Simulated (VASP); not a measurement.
# Li (I4/mmm) in VASP: single point with LDA

Aim: the single point of Li with LDA.

Program: VASP 6.6.1. These are calculated values, not measurements. Logs are shortened: lines on timing, memory, paths and dates and some standing lists are left out, and cuts for length are marked.

### 1 The cell of the first run

It takes space group I4/mmm (No. 139, tetragonal). Conventional cell: a = 4.153 Å, b = 4.153 Å, c = 7.515 Å, α = 90.00°, β = 90.00°, γ = 90.00°. Within 5.4 Å of Li (site symmetry 4/mmm) lie 12 Li at 4.15 to 4.77 Å.

### 2 Single point, LDA

Input file INCAR:

```
  PREC = Accurate
  ENCUT = 520
  EDIFF = 1E-6
  ISMEAR = -1
  SIGMA = 0.15
  LREAL = False
  LASPH = True
  NELM = 60
  ALGO = Normal
  ISIF = 2
  LWAVE = False
  LCHARG = True
  LELF = True
  LVHAR = True
  NBANDS = 8
```

Input file KPOINTS:

```
Automatic mesh
0
Gamma
  8 8 8
```

Input file POSCAR:

```
Li
1.0
   -2.0763260000      2.0763260000      3.7577410000
    2.0763260000     -2.0763260000      3.7577410000
    2.0763260000      2.0763260000     -3.7577410000
Li
1
Direct
    0.5000000000      0.5000000000      0.0000000000
```

Potentials or basis: VASP PAW LDA potentials, release 64 (Li_sv).

Command:

```bash
cat potpaw_LDA.64/Li_sv/POTCAR > POTCAR
mpirun -np 1 vasp_std > vasp.out
```

OUTCAR:

```text
PREC = Accurate
   ENCUT = 520
   EDIFF = 1E-6
   ISMEAR = -1
   LREAL = False
   LASPH = True
   NELM = 60
   ISIF = 2

 ion  position               nearest neighbor table
   1  0.500  0.500  0.000-

  LATTYP: Found a body centered tetragonal cell.
 ALAT       =     4.1526520000
 C/A-ratio  =     1.8098029885

  Lattice vectors:

 A1 = (  -2.0763260000,   2.0763260000,   3.7577410000)
 A2 = (   2.0763260000,  -2.0763260000,   3.7577410000)
 A3 = (   2.0763260000,   2.0763260000,  -3.7577410000)

Analysis of symmetry for initial positions (statically):
=====================================================================
 Subroutine PRICEL returns:
 Original cell was already a primitive cell.

 Routine SETGRP: Setting up the symmetry group for a
 body centered tetragonal supercell.

 Subroutine GETGRP returns: Found 16 space group operations
 (whereof 16 operations were pure point group operations)
 out of a pool of 16 trial point group operations.

The static configuration has the point symmetry D_4h.

Analysis of symmetry for dynamics (positions and initial velocities):
=====================================================================
 Subroutine PRICEL returns:
 Original cell was already a primitive cell.

 Routine SETGRP: Setting up the symmetry group for a
 body centered tetragonal supercell.

 Subroutine GETGRP returns: Found 16 space group operations
 (whereof 16 operations were pure point group operations)
 out of a pool of 16 trial point group operations.

The dynamic configuration has the point symmetry D_4h.

 Subroutine INISYM returns: Found 16 space group operations
 (whereof 16 operations are pure point group operations),
 and found     1 'primitive' translations

----------------------------------------------------------------------------------------

                                     Primitive cell

  volume of cell :      64.8004

  direct lattice vectors                    reciprocal lattice vectors
    -2.076326000  2.076326000  3.757741000     0.000000000  0.240809969  0.133058665
     2.076326000 -2.076326000  3.757741000     0.240809969  0.000000000  0.133058665
     2.076326000  2.076326000 -3.757741000     0.240809969  0.240809969  0.000000000

  length of vectors
     4.768949228  4.768949228  4.768949228     0.275125516  0.275125516  0.340556724

  position of ions in fractional coordinates (direct lattice)
     0.500000000  0.500000000  0.000000000

  ion indices of the primitive-cell ions
   primitive index   ion index
                 1           1

----------------------------------------------------------------------------------------

 KPOINTS: Automatic mesh

Automatic generation of k-mesh.
 Grid dimensions read from file:
 generate k-points for:    8    8    8

 Generating k-lattice:

  Cartesian coordinates                     Fractional coordinates (reciprocal lattice)
     0.000000000  0.030101246  0.016632333     0.125000000  0.000000000  0.000000000
     0.030101246  0.000000000  0.016632333     0.000000000  0.125000000  0.000000000
     0.030101246  0.030101246  0.000000000     0.000000000  0.000000000  0.125000000

  Length of vectors
     0.034390689  0.034390689  0.042569591

  Shift w.r.t. Gamma in fractional coordinates (k-lattice)
     0.000000000  0.000000000  0.000000000

 Subroutine IBZKPT returns following result:
 ===========================================

 Found     59 irreducible k-points:

 Following reciprocal coordinates:
            Coordinates               Weight
  0.000000  0.000000  0.000000      1.000000
  0.125000  0.000000 -0.000000      8.000000
  0.250000  0.000000 -0.000000      8.000000
  0.375000  0.000000 -0.000000      8.000000
  0.500000  0.000000 -0.000000      4.000000
  0.125000  0.125000 -0.000000      8.000000
[... 16 lines left out ...]
  0.250000  0.125000  0.125000     16.000000
  0.375000  0.125000  0.125000      8.000000
 [... further k-points ...]
   k-points           NKPTS =     59   k-points in BZ     NKDIM =     59   number of bands    NBANDS=      8
   number of dos      NEDOS =    301   number of ions     NIONS =      1
   total plane-waves  NPLWV =  46656
   dimension x,y,z NGX =    36 NGY =   36 NGZ =   36
   dimension x,y,z NGXF=    72 NGYF=   72 NGZF=   72
   ions per type =               1
   NGX,Y,Z   is equivalent  to a cutoff of  12.55, 12.55, 12.55 a.u.
   NGXF,Y,Z  is equivalent  to a cutoff of  25.10, 25.10, 25.10 a.u.
 SYSTEM =  unknown system
   PREC   = accura    normal or accurate (medium, high low for compatibility)
   ISTART =      0    job   : 0-new  1-cont  2-samecut
   ICHARG =      2    charge: 1-file 2-atom 10-const
   ISPIN  =      1    spin polarized calculation?
   LNONCOLLINEAR =      F non collinear calculations
   LSORBIT =      F    spin-orbit coupling
   LASPH  =      T    aspherical Exc in radial PAW
   ENCUT  =  520.0 eV  38.22 Ry    6.18 a.u.   8.87  8.87  8.87*2*pi/ulx,y,z
   NELM   =     60;   NELMIN=  2; NELMDL= -5     # of ELM steps
   EDIFF  = 0.1E-05   stopping-criterion for ELM
   LREAL  =      F    real-space projection
   EDIFFG = 0.1E-04   stopping-criterion for IOM
   NSW    =      0    number of steps for IOM
   IBRION =     -1    ionic relax: 0-MD 1-quasi-New 2-CG
   NFREE  =      0    steps in history (QN), initial steepest desc. (CG)
   ISIF   =      2    stress and relaxation
   ISYM   =      2    0-nonsym 1-usesym 2-fastsym
   POTIM  = 0.5000    time-step for ionic-motion
   TEBEG  =    0.0;   TEEND  =   0.0 temperature during run
   PSTRESS=    0.0 pullay stress
   NELECT =       3.0000    total number of electrons
   NUPDOWN=      -1.0000    fix difference up-down
   EMIN   =  10.00;   EMAX   =-10.00  energy-range for DOS
   EFERMI =   0.00;   METHOD = LEGACY
   ISMEAR =    -1;   SIGMA  =   0.15  broadening in eV -4-tet -1-fermi 0-gaus
   EFERMI_NEDOS =   21; number of points for ismear=-14 and -15
   IALGO  =     38    algorithm
   IMIX   =      4    mixing-type and parameters
     AMIX     =   0.40;   BMIX     =  1.00
     AMIX_MAG =   1.60;   BMIX_MAG =  1.00
  volume/ion in A,a.u.               =      64.80       437.29
  Fermi-wavevector in a.u.,A,eV,Ry     =   0.587836  1.110848  4.701504  0.345551
  Thomas-Fermi vector in A             =   1.634865
   LORBIT       =      0    0 simple, 1 ext, 2 COOP (PROOUT), +10 PAW based schemes
   GGA     = CA    functional components
   LHFCALC =     F    Hartree Fock is set to
   AEXX    =    0.0000 exact exchange contribution
   IVDW    =     0    specifies the selected vdW correction
   LEPSILON=     F    determine dielectric tensor
   LRPA    =     F    only Hartree local field effects (RPA)
 non-spin polarized calculation
  energy-cutoff  :      520.00
  volume of cell :       64.80
 maximum number of plane-waves:      1766
   NGX = 17   NGY = 17   NGZ = 17

 number of electron       3.0000001 magnetization

 Free energy of the ion-electron system (eV)
  ---------------------------------------------------
  ext. energy  EPLUGINS =         0.00000000
  ---------------------------------------------------
  free energy    TOTEN  =        -1.27864353 eV

  energy without entropy =       -1.22328574  energy(sigma->0) =       -1.25096464

 E-fermi :  -1.4319     XC(G=0):  -4.7713

 val. band max:       -1.4815775664   @ k =  -0.3750   0.5000   0.3750
 cond. band min:      -1.4183397034   @ k =  -0.1250   0.5000   0.1250
 fundamental gap:      0.0632378630
 Fermi energy:        -1.4319200149

 k-point     1 :       0.0000    0.0000    0.0000
  band No.  band energies     occupation
      1     -49.1903      2.00000
      2      -3.4230      2.00000
      3       4.1600      0.00000
      4       4.7264      0.00000
      5       4.7264      0.00000
      6       7.2270      0.00000
      7       7.2340      0.00000
      8       7.9332      0.00000

 k-point     2 :       0.1250    0.0000   -0.0000
  band No.  band energies     occupation
      1     -49.1903      2.00000
      2      -3.2644      1.99999
      3       3.7485      0.00000
      4       3.9810      0.00000
      5       4.7182      0.00000
      6       6.3946      0.00000
      7       7.2379      0.00000
      8       8.0236      0.00000

 k-point     3 :       0.2500    0.0000   -0.0000
  band No.  band energies     occupation
      1     -49.1903      2.00000
      2      -2.7894      1.99977
      3       2.1519      0.00000
      4       3.4137      0.00000
      5       4.7367      0.00000
      6       5.5148      0.00000
      7       7.3604      0.00000
      8       8.7414      0.00000

 k-point     4 :       0.3750    0.0000   -0.0000
  band No.  band energies     occupation
      1     -49.1903      2.00000
      2      -2.0029      1.95650
      3       0.5265      0.00000
      4       3.0229      0.00000
      5       4.8118      0.00000
      6       5.0575      0.00000
      7       7.6362      0.00000
      8       8.3473      0.00000

 k-point     5 :       0.5000    0.0000   -0.0000
  band No.  band energies     occupation
      1     -49.1903      2.00000
      2      -1.0728      0.16726
      3      -0.6968      0.01477
      4       2.8837      0.00000
      5       4.8631      0.00000
      6       4.9126      0.00000
      7       7.8611      0.00000
      8       8.0438      0.00000
[... 177 lines left out ...]
 k-point    22 :       0.1250    0.1250    0.1250
  band No.  band energies     occupation
      1     -49.1902      2.00000
      2      -2.3070      1.99416
      3       2.2263      0.00000
      4       2.8277      0.00000
      5       3.7735      0.00000
      6       5.6397      0.00000
      7       6.0136      0.00000
      8       6.3835      0.00000

 k-point    23 :       0.2500    0.1250    0.1250
  band No.  band energies     occupation
      1     -49.1902      2.00000
      2      -1.5244      1.29876
      3       0.9207      0.00000
      4       2.7103      0.00000
      5       3.3799      0.00000
      6       5.1258      0.00000
      7       5.5535      0.00000
      8       7.0381      0.00000

 k-point    24 :       0.3750    0.1250    0.1250
  band No.  band energies     occupation
      1     -49.1902      2.00000
      2      -0.5668      0.00623
      3      -0.2941      0.00102
      4       2.8771      0.00000
      5       3.0994      0.00000
      6       4.7909      0.00000
      7       5.4558      0.00000
      8       8.1149      0.00000

 [... further k-points ...]
[... 5 lines left out ...]
  --------------------------------------------------------------------------------------
  -------------------------------------------------------------------------------------
  Total       -0.8975355     -0.8975355     -0.9942473      0.0000000     -0.0000000      0.0000000
  in kB      -22.1913783    -22.1913783    -24.5825581      0.0000000     -0.0000000      0.0000000
  external PRESSURE =     -22.9884382 kB  Pullay stress =       0.0000000 kB

 VOLUME and BASIS-vectors are now :
 -----------------------------------------------------------------------------
  energy-cutoff  :      520.00
  volume of cell :       64.80
      direct lattice vectors                 reciprocal lattice vectors
    -2.076326000  2.076326000  3.757741000     0.000000000  0.240809969  0.133058665
     2.076326000 -2.076326000  3.757741000     0.240809969  0.000000000  0.133058665
     2.076326000  2.076326000 -3.757741000     0.240809969  0.240809969  0.000000000

 POSITION                                       TOTAL-FORCE (eV/Angst)
 -----------------------------------------------------------------------------------
      0.00000      0.00000      3.75774        -0.000000     -0.000000      0.000000
 -----------------------------------------------------------------------------------
    total drift:                                0.000000     -0.000000      0.000000

  FREE ENERGIE OF THE ION-ELECTRON SYSTEM (eV)
  ---------------------------------------------------
  free  energy   TOTEN  =        -1.2786435311 eV

  energy  without entropy=       -1.2232857447  energy(sigma->0) =       -1.25096464
```

Run time: 40 s. Hardware: 1 thread of AMD EPYC 7R13, shared host; peak memory 0.13 GiB.

What came out:

```yaml
Free_energy: -1.2786 eV
Band_gap_on_the_k_mesh: zero (an odd number of electrons leaves a band half filled)
```

Levels at points of the mesh, in eV from the Fermi level:
```csv
k point,band 1,band 2,band 3,band 4,band 5,band 6,band 7
"(0.00, 0.00, 0.00)",-47.76,-1.99,5.59,6.16,6.16,8.66,8.67
"(0.50, 0.00, 0.00)",-47.76,0.36,0.74,4.32,6.30,6.34,9.29
"(0.50, 0.50, 0.00)",-47.76,1.39,2.48,3.11,3.90,5.23,5.26
"(0.50, 0.50, 0.50)",-47.76,0.30,0.49,4.86,4.86,6.53,7.25
```

Caveat: the cutoff is under 1.25 times the usual one of these potentials, so pressure, stress and relaxed cells hold a basis-set (Pulay) error.
